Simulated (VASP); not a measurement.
# Dielectric function of MgO (Periclase), part 2 of 3

Wanted: where MgO (Periclase) absorbs light, and how strongly it screens. The cell is of the rock-salt type, one of the forms listed for this formula. The start is a cell from a database of measured crystal structures.

VASP 6.6.1, plane waves and PAW; the level of theory is named at each step.

So far. Step 2 (Ground state): The cell has a gap of 4.69 eV on this mesh and a pressure of +3.4 GPa, which holds the misfit of the given cell and coordinates with this functional, and any error of cutoff, mesh and data sets.

The database entry behind the starting cell differs from later determinations by our own check (about 0.1 % long), so it need not match the best structure at ambient conditions.

### 4. Static response with local fields

Level of this step: PBE; plane waves and PAW (Mg, O) (VASP).

Perturbation theory (LEPSILON) gives the dielectric tensor with local fields, and the Born charges.

Input file INCAR:

```
SYSTEM = MgO
PREC = Accurate
ENCUT = 520
EDIFF = 1E-08
NELM = 100
ISMEAR = 0
SIGMA = 0.01
LREAL = .FALSE.
ALGO = Normal
GGA = PE
NBANDS = 10
LWAVE = .FALSE.
LCHARG = .FALSE.
KPAR = 4
LEPSILON = .TRUE.
```

Input file POSCAR:

```
MgO
1.0
    0.0000000000      2.1085000000      2.1085000000
    2.1085000000      0.0000000000      2.1085000000
    2.1085000000      2.1085000000      0.0000000000
Mg O
1 1
Direct
    0.0000000000      0.0000000000      0.0000000000
    0.5000000000      0.5000000000      0.5000000000
```

Input file KPOINTS:

```
Automatic mesh
0
Gamma
14 14 14
0 0 0
```

Potentials, in the order of the species: Mg and O (PBE family, release 64).

Command:

```
$ mpirun -np 4 vasp_std
```

Output:

```text
[... set-up lines as in an earlier step ...]
 entering main loop
       N       E                     dE             d eps       ncg     rms          rms(c)
DAV:   1     0.137154224548E+02    0.13715E+02   -0.46612E+03  2384   0.707E+02
DAV:   2    -0.129245615065E+02   -0.26640E+02   -0.26011E+02  2342   0.138E+02
DAV:   3    -0.134656174048E+02   -0.54106E+00   -0.54058E+00  2460   0.181E+01
DAV:   4    -0.134668944607E+02   -0.12771E-02   -0.12770E-02  2320   0.991E-01
DAV:   5    -0.134668984559E+02   -0.39952E-05   -0.39952E-05  2330   0.555E-02    0.722E+00
DAV:   6    -0.119252725072E+02    0.15416E+01   -0.90929E+00  2110   0.179E+01    0.224E+00
DAV:   7    -0.119126775723E+02    0.12595E-01   -0.51169E-02  2226   0.219E+00    0.133E+00
DAV:   8    -0.119073836857E+02    0.52939E-02   -0.26624E-02  2110   0.201E+00    0.210E-01
DAV:   9    -0.119071277329E+02    0.25595E-03   -0.38686E-04  2366   0.149E-01    0.125E-01
DAV:  10    -0.119071488142E+02   -0.21081E-04   -0.43457E-04  2200   0.167E-01    0.802E-03
DAV:  11    -0.119071504171E+02   -0.16029E-05   -0.18080E-06  2328   0.123E-02    0.535E-03
DAV:  12    -0.119071503134E+02    0.10370E-06   -0.70341E-07  2274   0.707E-03    0.393E-04
DAV:  13    -0.119071503259E+02   -0.12477E-07   -0.26508E-08  2068   0.956E-04    0.123E-04
DAV:  14    -0.119071502991E+02    0.26764E-07   -0.92053E-10  1138   0.237E-04    0.926E-06
DAV:  15    -0.119071503000E+02   -0.92905E-09   -0.30252E-11  1120   0.531E-05
   1 F= -.11907150E+02 E0= -.11907150E+02  d E =-.274521E-29
 Linear response reoptimize wavefunctions to high precision
DAV:   1    -0.119071503000E+02    0.88448E-10   -0.25120E-12  1196   0.145E-05
 Linear response G [H, r] |phi>, progress :
  Direction:   1
       N       E                     dE             d eps       ncg     rms
RMM:   1    -0.320819825190E+02   -0.32082E+02    0.13509E+01  4593   0.504E+01
RMM:   2    -0.303626167215E+02    0.17194E+01   -0.65531E-01  3315   0.668E+00
RMM:   3    -0.303652247167E+02   -0.26080E-02   -0.46226E-03  3491   0.422E-01
RMM:   4    -0.303652752825E+02   -0.50566E-04   -0.43460E-05  3717   0.340E-02
RMM:   5    -0.303652756696E+02   -0.38711E-06   -0.46008E-06  3792   0.382E-03
RMM:   6    -0.303652756736E+02   -0.39458E-08   -0.40851E-06  3599   0.999E-04
RMM:   7    -0.303652756743E+02   -0.73595E-09   -0.56134E-06  2789   0.751E-04
RMM:   8    -0.303652756745E+02   -0.16086E-09   -0.68037E-06  2731   0.742E-04
RMM:   9    -0.303652756918E+02   -0.17365E-07   -0.85480E-06  2615   0.741E-04
RMM:  10    -0.303652756835E+02    0.83242E-08   -0.65859E-06  2426   0.741E-04
 Linear response G [H, r] |phi>, progress :
  Direction:   2
       N       E                     dE             d eps       ncg     rms
RMM:   1    -0.305152507275E+02   -0.30515E+02    0.17476E+01  4587   0.498E+01
RMM:   2    -0.302152738711E+02    0.29998E+00   -0.71193E-01  3327   0.699E+00
RMM:   3    -0.302179605535E+02   -0.26867E-02   -0.41134E-03  3490   0.422E-01
RMM:   4    -0.302180103981E+02   -0.49845E-04   -0.49194E-05  3715   0.360E-02
RMM:   5    -0.302180108042E+02   -0.40606E-06   -0.11087E-06  3779   0.357E-03
RMM:   6    -0.302180108084E+02   -0.42821E-08   -0.72172E-07  3607   0.659E-04
RMM:   7    -0.302180108073E+02    0.11264E-08   -0.12805E-06  2767   0.404E-04
RMM:   8    -0.302180108080E+02   -0.67167E-09   -0.42911E-07  2679   0.395E-04
RMM:   9    -0.302180108074E+02    0.53607E-09   -0.77795E-07  2557   0.393E-04
RMM:  10    -0.302180108100E+02   -0.25097E-08   -0.86200E-07  2346   0.395E-04
 Linear response G [H, r] |phi>, progress :
  Direction:   3
       N       E                     dE             d eps       ncg     rms
RMM:   1    -0.272352746774E+02   -0.27235E+02    0.58768E+01  4414   0.492E+01
RMM:   2    -0.257727110946E+02    0.14626E+01   -0.51400E-01  3273   0.583E+00
RMM:   3    -0.257741820629E+02   -0.14710E-02   -0.28484E-03  3416   0.348E-01
RMM:   4    -0.257742163611E+02   -0.34298E-04   -0.48576E-05  3589   0.320E-02
RMM:   5    -0.257742167955E+02   -0.43442E-06   -0.35518E-06  3646   0.354E-03
RMM:   6    -0.257742167992E+02   -0.37472E-08   -0.30862E-06  3342   0.873E-04
RMM:   7    -0.257742167992E+02    0.79087E-10   -0.29966E-06  2637   0.642E-04
RMM:   8    -0.257742168076E+02   -0.84284E-08   -0.27974E-06  2486   0.633E-04
RMM:   9    -0.257742168087E+02   -0.11411E-08   -0.23996E-06  2320   0.631E-04
RMM:  10    -0.257742168078E+02    0.89922E-09   -0.25568E-06  2133   0.632E-04
 Linear response to external field (no local field effect), progress :
  Direction:   1
       N       E                     dE             d eps       ncg     rms          rms(c)
RMM:   1    -0.128948627073E+00   -0.12895E+00   -0.39675E-01  4645   0.176E+00
RMM:   2    -0.129237062273E+00   -0.28844E-03   -0.95511E-04  3294   0.217E-01
RMM:   3    -0.129241053027E+00   -0.39908E-05   -0.29883E-06  3396   0.123E-02
RMM:   4    -0.129241070378E+00   -0.17351E-07   -0.19045E-08  3438   0.954E-04
RMM:   5    -0.129241070485E+00   -0.10729E-09   -0.23970E-09  2758   0.990E-05
 change of polarisation eV/A/(eV/A) component  1 :     0.258     0.083     0.024
 dielectric tensor                  component  1 :     3.495     0.799     0.228
 Linear response to external field (no local field effect), progress :
  Direction:   2
       N       E                     dE             d eps       ncg     rms          rms(c)
RMM:   1    -0.131278746924E+00   -0.13128E+00   -0.41442E-01  4569   0.175E+00
RMM:   2    -0.131604830820E+00   -0.32608E-03   -0.10428E-03  3261   0.221E-01
RMM:   3    -0.131610316013E+00   -0.54852E-05   -0.38442E-06  3407   0.135E-02
RMM:   4    -0.131610342433E+00   -0.26421E-07   -0.22454E-08  3460   0.105E-03
RMM:   5    -0.131610342617E+00   -0.18345E-09   -0.58453E-10  2841   0.988E-05
 change of polarisation eV/A/(eV/A) component  2 :     0.083     0.263    -0.041
 dielectric tensor                  component  2 :     0.799     3.541    -0.396
 Linear response to external field (no local field effect), progress :
  Direction:   3
       N       E                     dE             d eps       ncg     rms          rms(c)
RMM:   1    -0.804484313924E-01   -0.80448E-01   -0.20543E-01  4527   0.137E+00
RMM:   2    -0.809123880543E-01   -0.46396E-03   -0.61351E-04  3268   0.165E-01
RMM:   3    -0.809146524512E-01   -0.22644E-05   -0.20118E-06  3352   0.945E-03
RMM:   4    -0.809146646721E-01   -0.12221E-07   -0.13317E-08  3281   0.751E-04
RMM:   5    -0.809146647644E-01   -0.92239E-10   -0.16544E-09  2580   0.809E-05
 change of polarisation eV/A/(eV/A) component  3 :     0.024    -0.041     0.162
 dielectric tensor                  component  3 :     0.228    -0.396     2.562
 Linear response to external field, progress :
  Direction:   1
       N       E                     dE             d eps       ncg     rms          rms(c)
RMM:   1    -0.113628182213E+00   -0.11363E+00   -0.33956E-01 10676   0.162E+00
RMM:   2    -0.113918024028E+00   -0.28984E-03   -0.86500E-04  7629   0.200E-01    0.528E-01
RMM:   3    -0.113071821016E+00    0.84620E-03   -0.10354E-03  7601   0.268E-01    0.320E-01
RMM:   4    -0.120796552299E+00   -0.77247E-02   -0.19969E-03  7565   0.394E-01    0.323E-02
RMM:   5    -0.121629275170E+00   -0.83272E-03   -0.30087E-05  7944   0.505E-02    0.635E-03
RMM:   6    -0.121732575555E+00   -0.10330E-03   -0.40450E-07  8122   0.576E-03    0.260E-03
RMM:   7    -0.121776261044E+00   -0.43685E-04   -0.13105E-07  8122   0.317E-03    0.150E-04
RMM:   8    -0.121777832529E+00   -0.15715E-05   -0.19345E-09  7698   0.237E-04    0.672E-05
RMM:   9    -0.121778098425E+00   -0.26590E-06   -0.13785E-09  6915   0.134E-04    0.762E-06
 change of polarisation eV/A/(eV/A) component  1 :     0.221     0.042     0.017
 dielectric tensor                  component  1 :     3.133     0.409     0.160
 Linear response to external field, progress :
  Direction:   2
       N       E                     dE             d eps       ncg     rms          rms(c)
RMM:   1    -0.113517802005E+00   -0.11352E+00   -0.33846E-01 10706   0.163E+00
RMM:   2    -0.113918140211E+00   -0.40034E-03   -0.87372E-04  7637   0.201E-01    0.528E-01
RMM:   3    -0.113074031583E+00    0.84411E-03   -0.10363E-03  7602   0.268E-01    0.320E-01
RMM:   4    -0.120796857304E+00   -0.77228E-02   -0.19985E-03  7580   0.394E-01    0.323E-02
RMM:   5    -0.121629088361E+00   -0.83223E-03   -0.30093E-05  7943   0.505E-02    0.635E-03
RMM:   6    -0.121732961134E+00   -0.10387E-03   -0.40559E-07  8146   0.578E-03    0.259E-03
RMM:   7    -0.121776386714E+00   -0.43426E-04   -0.12977E-07  8121   0.316E-03    0.151E-04
RMM:   8    -0.121778010814E+00   -0.16241E-05   -0.12936E-09  7755   0.240E-04    0.693E-05
RMM:   9    -0.121778208425E+00   -0.19761E-06   -0.68022E-10  6920   0.128E-04    0.725E-06
 change of polarisation eV/A/(eV/A) component  2 :     0.032     0.221    -0.000
 dielectric tensor                  component  2 :     0.310     3.134    -0.002
 Linear response to external field, progress :
  Direction:   3
       N       E                     dE             d eps       ncg     rms          rms(c)
RMM:   1    -0.113529874838E+00   -0.11353E+00   -0.33858E-01 10707   0.163E+00
RMM:   2    -0.113918141884E+00   -0.38827E-03   -0.87224E-04  7637   0.201E-01    0.528E-01
RMM:   3    -0.113074217813E+00    0.84392E-03   -0.10360E-03  7599   0.268E-01    0.320E-01
RMM:   4    -0.120796725226E+00   -0.77225E-02   -0.19976E-03  7580   0.394E-01    0.323E-02
RMM:   5    -0.121629036741E+00   -0.83231E-03   -0.30074E-05  7947   0.505E-02    0.635E-03
RMM:   6    -0.121732978637E+00   -0.10394E-03   -0.40618E-07  8137   0.578E-03    0.259E-03
RMM:   7    -0.121776384577E+00   -0.43406E-04   -0.12975E-07  8115   0.316E-03    0.151E-04
RMM:   8    -0.121778012020E+00   -0.16274E-05   -0.12963E-09  7743   0.240E-04    0.694E-05
RMM:   9    -0.121778208549E+00   -0.19653E-06   -0.68686E-10  6941   0.128E-04    0.725E-06
 change of polarisation eV/A/(eV/A) component  3 :     0.005     0.025     0.221
 dielectric tensor                  component  3 :     0.050     0.238     3.134
 Born effective charges drift removed
```

It took 27 s on 4 MPI ranks of Intel Xeon 6975P-C (Granite Rapids), shared host; peak memory 1 GiB; 1.7 min of CPU time.

OUTCAR, selected parts (step 4):

```text
The static configuration has the point symmetry O_h .

 Found    104 irreducible k-points:

   k-points           NKPTS =    104   k-points in BZ     NKDIM =    104   number of bands    NBANDS=     10

   NELECT =       8.0000    total number of electrons

  Total        0.3945109      0.3945109      0.3945109      0.0000000      0.0000000     -0.0000000
  in kB       33.7146620     33.7146620     33.7146620      0.0000000      0.0000000     -0.0000000
  external PRESSURE =      33.7146620 kB  Pullay stress =       0.0000000 kB

 POSITION                                       TOTAL-FORCE (eV/Angst)
 -----------------------------------------------------------------------------------
      0.00000      0.00000      0.00000        -0.000000     -0.000000      0.000000
      2.10850      2.10850      2.10850         0.000000      0.000000      0.000000
 -----------------------------------------------------------------------------------
    total drift:                               -0.000000     -0.000000      0.000000

 MACROSCOPIC STATIC DIELECTRIC TENSOR (including local field effects in DFT)
 ------------------------------------------------------
           3.133501    -0.000000     0.000000
          -0.000000     3.133501     0.000000
          -0.000000    -0.000000     3.133501
 ------------------------------------------------------

 PIEZOELECTRIC TENSOR (including local field effects)  for field in x, y, z        (C/m^2)
          XX          YY          ZZ          XY          YZ          ZX
  --------------------------------------------------------------------------------
  x     0.00000     0.00000     0.00000     0.00000     0.00000     0.00000
  y     0.00000     0.00000     0.00000     0.00000     0.00000     0.00000
  z     0.00000     0.00000     0.00000     0.00000     0.00000     0.00000

 BORN EFFECTIVE CHARGES (including local field effects) (in |e|, cummulative output)
 ---------------------------------------------------------------------------------
 ion    1
    1     1.97095     0.00000     0.00000
    2     0.00000     1.97095    -0.00000
    3    -0.00000    -0.00000     1.97095
 ion    2
    1    -1.97095    -0.00000    -0.00000
    2    -0.00000    -1.97095     0.00000
    3     0.00000     0.00000    -1.97095

[... 7 parts as in an earlier step ...]

[... 1 further part left out ...]
```

Energies printed during the response cycles are not total energies of the cell.

Numbers from this step:

```yaml
fermi_energy: 3.235 eV
pressure: 3.371 GPa
```

Electronic dielectric tensor with local fields:

```
3.13 0.00 0.00
0.00 3.13 0.00
0.00 0.00 3.13
```

Born effective charge (e), principal values of the symmetric part by kind of site:

| atom | atoms with these values | low | middle | high | mean |
| --- | --- | --- | --- | --- | --- |
| Mg1 | 1 | 1.97 | 1.97 | 1.97 | 1.97 |
| O2 | 1 | -1.97 | -1.97 | -1.97 | -1.97 |

In full for O2:

```
-1.97  0.00  0.00
 0.00 -1.97  0.00
 0.00  0.00 -1.97
```

The mean electronic (clamped-ion) dielectric constant is 3.13.

### 5. Spectrum at r2SCAN

This step: r2SCAN; plane waves and PAW (Mg, O) (VASP 6.6.1).

The spectrum is made again with r2SCAN.

Input file INCAR:

```
SYSTEM = MgO
PREC = Accurate
ENCUT = 520
EDIFF = 1E-07
NELM = 100
ISMEAR = 0
SIGMA = 0.05
LREAL = .FALSE.
ALGO = Normal
METAGGA = R2SCAN
LASPH = .TRUE.
NBANDS = 16
LWAVE = .FALSE.
LCHARG = .FALSE.
KPAR = 4
LOPTICS = .TRUE.
NEDOS = 2000
CSHIFT = 0.2
```

POSCAR is that of step 4.

KPOINTS is that of step 4.

Command:

```
$ mpirun -np 4 vasp_std
```

Output:

```text
[banner, memory and clock lines left out]
running    4 mpi-ranks, on    1 nodes
 distrk:  each k-point on    1 cores,    4 groups
 distr:  one band on    1 cores,    1 groups

 POSCAR found type information on POSCAR MgO
 POSCAR found :  2 types and       2 ions
|                                                                             |
|               ----> ADVICE to this user running VASP <----                  |
|                                                                             |
|     You enforced a specific xc type in the INCAR file but a different       |
|     [... a line on the potential file left out ...]
|     I HOPE YOU KNOW WHAT YOU ARE DOING!                                     |
|                                                                             |

 LDA part: xc-table for (None), standard interpolation
 POSCAR, INCAR and KPOINTS ok, starting setup
 FFT: planning ... GRIDC
 FFT: planning ... GRID_SOFT
 FFT: planning ... GRID
 WAVECAR not read
 entering main loop
       N       E                     dE             d eps       ncg     rms          rms(c)
DAV:   1     0.115822931415E+02    0.11582E+02   -0.43758E+03  3608   0.456E+02
DAV:   2    -0.191873867645E+02   -0.30770E+02   -0.29978E+02  4544   0.121E+02
DAV:   3    -0.198468748138E+02   -0.65949E+00   -0.65921E+00  3968   0.141E+01
DAV:   4    -0.198484696947E+02   -0.15949E-02   -0.15949E-02  4280   0.774E-01
DAV:   5    -0.198484746841E+02   -0.49894E-05   -0.49894E-05  4000   0.414E-02    0.681E+00
DAV:   6    -0.160756530030E+02    0.37728E+01   -0.45020E+00  3968   0.877E+00    0.189E+00
DAV:   7    -0.161524873291E+02   -0.76834E-01   -0.22477E-01  3648   0.281E+00    0.149E+00
DAV:   8    -0.161676328107E+02   -0.15145E-01   -0.10029E-01  3856   0.202E+00    0.832E-01
DAV:   9    -0.161596232486E+02    0.80096E-02   -0.23478E-02  3696   0.761E-01    0.186E-01
DAV:  10    -0.161593473272E+02    0.27592E-03   -0.11959E-03  4064   0.214E-01    0.217E-02
DAV:  11    -0.161593653570E+02   -0.18030E-04   -0.10682E-04  3928   0.483E-02    0.109E-02
DAV:  12    -0.161593700966E+02   -0.47396E-05   -0.37727E-06  3752   0.103E-02    0.701E-03
DAV:  13    -0.161593691840E+02    0.91262E-06   -0.12981E-06  4080   0.641E-03    0.643E-04
DAV:  14    -0.161593689647E+02    0.21930E-06   -0.19530E-08  1952   0.844E-04    0.261E-04
DAV:  15    -0.161593688502E+02    0.11447E-06   -0.15297E-09  1776   0.266E-04    0.524E-05
DAV:  16    -0.161593688115E+02    0.38742E-07   -0.17531E-10  1768   0.855E-05
   1 F= -.16159369E+02 E0= -.16159369E+02  d E =-.352708E-11
 optical routines
 imaginary and real dielectric function
 direction            1
 direction            2
 direction            3
```

Elapsed: 14 s, on 4 MPI ranks; peak memory 0.68 GiB; 54 s of CPU time.

Parts of OUTCAR (step 5):

```text
   NELECT =       8.0000    total number of electrons

 E-fermi :   2.9500

 k-point     1 :       0.0000    0.0000    0.0000
  band No.  band energies     occupation
      1     -15.4326      2.00000
      2       2.7501      2.00000
      3       2.7501      2.00000
      4       2.7501      2.00000
      5       8.3186      0.00000
      6      19.5626      0.00000
      7      19.5627      0.00000
      8      19.5627      0.00000
      9      23.6978      0.00000
    ...

  Total       -0.3054302     -0.3054302     -0.3054302      0.0000000      0.0000000      0.0000000
  in kB      -26.1018785    -26.1018785    -26.1018785      0.0000000      0.0000000      0.0000000
  external PRESSURE =     -26.1018785 kB  Pullay stress =       0.0000000 kB

 POSITION                                       TOTAL-FORCE (eV/Angst)
 -----------------------------------------------------------------------------------
      0.00000      0.00000      0.00000         0.000000      0.000000      0.000000
      2.10850      2.10850      2.10850        -0.000000     -0.000000      0.000000
 -----------------------------------------------------------------------------------
    total drift:                               -0.000000     -0.000000      0.000000

  FREE ENERGIE OF THE ION-ELECTRON SYSTEM (eV)
  ---------------------------------------------------
  free  energy   TOTEN  =       -16.1593688115 eV

  energy  without entropy=      -16.1593688115  energy(sigma->0) =      -16.15936881

 plasma frequency squared (from intraband transitions) (eV^2)
  --------------------------------------------------------------------------------------
       0.000      -0.000       0.000
      -0.000       0.000       0.000
       0.000       0.000       0.000

[... 8 parts as in an earlier step ...]

[... 8 further parts left out ...]
```

The PAW data sets were made with PBE, which is usual practice but a small mismatch for other functionals.

This step gave:

| Property | Result |
| --- | --- |
| free energy (TOTEN) | -16.16 eV |
| Fermi energy | 2.95 eV |
| pressure | -2.610 GPa |
| gap on the k-mesh | 5.569 eV |
| least direct gap on the k-mesh | 5.569 eV |

Absorption under the direct gap is the tail of the CSHIFT broadening, and fine structure depends on the mesh. The imaginary dielectric function, xx by photon energy; read off at these points:

| photon energy (eV) | imaginary dielectric function, xx |
| --- | --- |
| 0.00 | 0 |
| 0.50 | 0.00291 |
| 1.00 | 0.00593 |
| 1.50 | 0.00915 |
| 2.00 | 0.0128 |
| 2.50 | 0.0169 |
| 3.00 | 0.0220 |
| 3.50 | 0.0285 |
| 4.00 | 0.0375 |
| 4.50 | 0.0518 |
| 5.00 | 0.0808 |
| 5.50 | 0.196 |
| 6.00 | 0.557 |
| 6.50 | 0.712 |
| 7.00 | 0.757 |
| 7.50 | 1.14 |
| 8.00 | 1.00 |
| 8.50 | 1.46 |
| 9.00 | 1.72 |
| 9.50 | 2.55 |
| 9.81 | 3.06 |
| 10.00 | 2.83 |
| 10.50 | 2.68 |
| 11.00 | 2.89 |
| 11.50 | 2.93 |
| 12.00 | 4.85 |
| 12.50 | 3.61 |
| 13.00 | 3.16 |
| 13.50 | 2.67 |
| 14.00 | 2.52 |
| 14.50 | 1.96 |
| 15.00 | 2.21 |
| 15.50 | 2.38 |
| 16.00 | 2.93 |
| 16.50 | 3.09 |
| 17.00 | 2.70 |
| 17.50 | 2.57 |
| 18.00 | 2.30 |
| 18.50 | 2.09 |
| 19.00 | 2.23 |
| 19.50 | 1.63 |
| 20.00 | 1.12 |
| 20.50 | 0.878 |
| 21.00 | 0.674 |
| 21.50 | 0.739 |
| 22.00 | 0.874 |
| 22.50 | 0.625 |
| 23.00 | 0.620 |
| 23.50 | 0.499 |
| 24.00 | 0.432 |
| 24.50 | 0.401 |

Real dielectric function, xx against photon energy:

| photon energy (eV) | real dielectric function, xx |
| --- | --- |
| 0.0 | 2.88 |
| 0.5 | 2.88 |
| 1.0 | 2.89 |
| 1.5 | 2.91 |
| 2.0 | 2.94 |
| 2.5 | 2.98 |
| 3.0 | 3.02 |
| 3.5 | 3.09 |
| 4.0 | 3.17 |
| 4.5 | 3.28 |
| 5.0 | 3.43 |
| 5.5 | 3.67 |
| 6.0 | 3.79 |
| 6.5 | 3.83 |
| 7.0 | 3.63 |
| 7.5 | 3.96 |
| 8.0 | 3.79 |
| 8.5 | 4.13 |
| 9.0 | 4.29 |
| 9.5 | 3.94 |
| 10.0 | 3.16 |
| 10.5 | 2.99 |
| 11.0 | 3.32 |
| 11.5 | 3.41 |
| 12.0 | 2.29 |
| 12.5 | 0.967 |
| 13.0 | 1.00 |
| 13.5 | 0.724 |
| 14.0 | 0.795 |
| 14.5 | 0.944 |
| 15.0 | 1.44 |
| 15.5 | 1.30 |
| 16.0 | 1.28 |
| 16.5 | 0.645 |
| 17.0 | 0.157 |
| 17.5 | 0.120 |
| 18.0 | -0.189 |
| 18.5 | -0.239 |
| 19.0 | -0.278 |
| 19.5 | -0.931 |
| 20.0 | -0.792 |
| 20.5 | -0.475 |
| 21.0 | -0.312 |
| 21.5 | -0.00254 |
| 22.0 | -0.111 |
| 22.5 | -0.0951 |
| 23.0 | -0.0675 |
| 23.5 | -0.0197 |
| 24.0 | 0.0852 |
| 24.5 | 0.145 |

(Continued in part 3 of 3.)

[Lines on the potential files, build, host, timing and source positions are cut from VASP's logs without a mark.]

[Logs are printed without paths, hosts, clocks, repeated set-up lines and the standing remarks that a program may print on its own settings, such as how far it seeks lower states.]

[Hosts, paths, dates, database ids (printed as entryN), source tags and the programs' standing remarks are cut or masked in the printed files.]
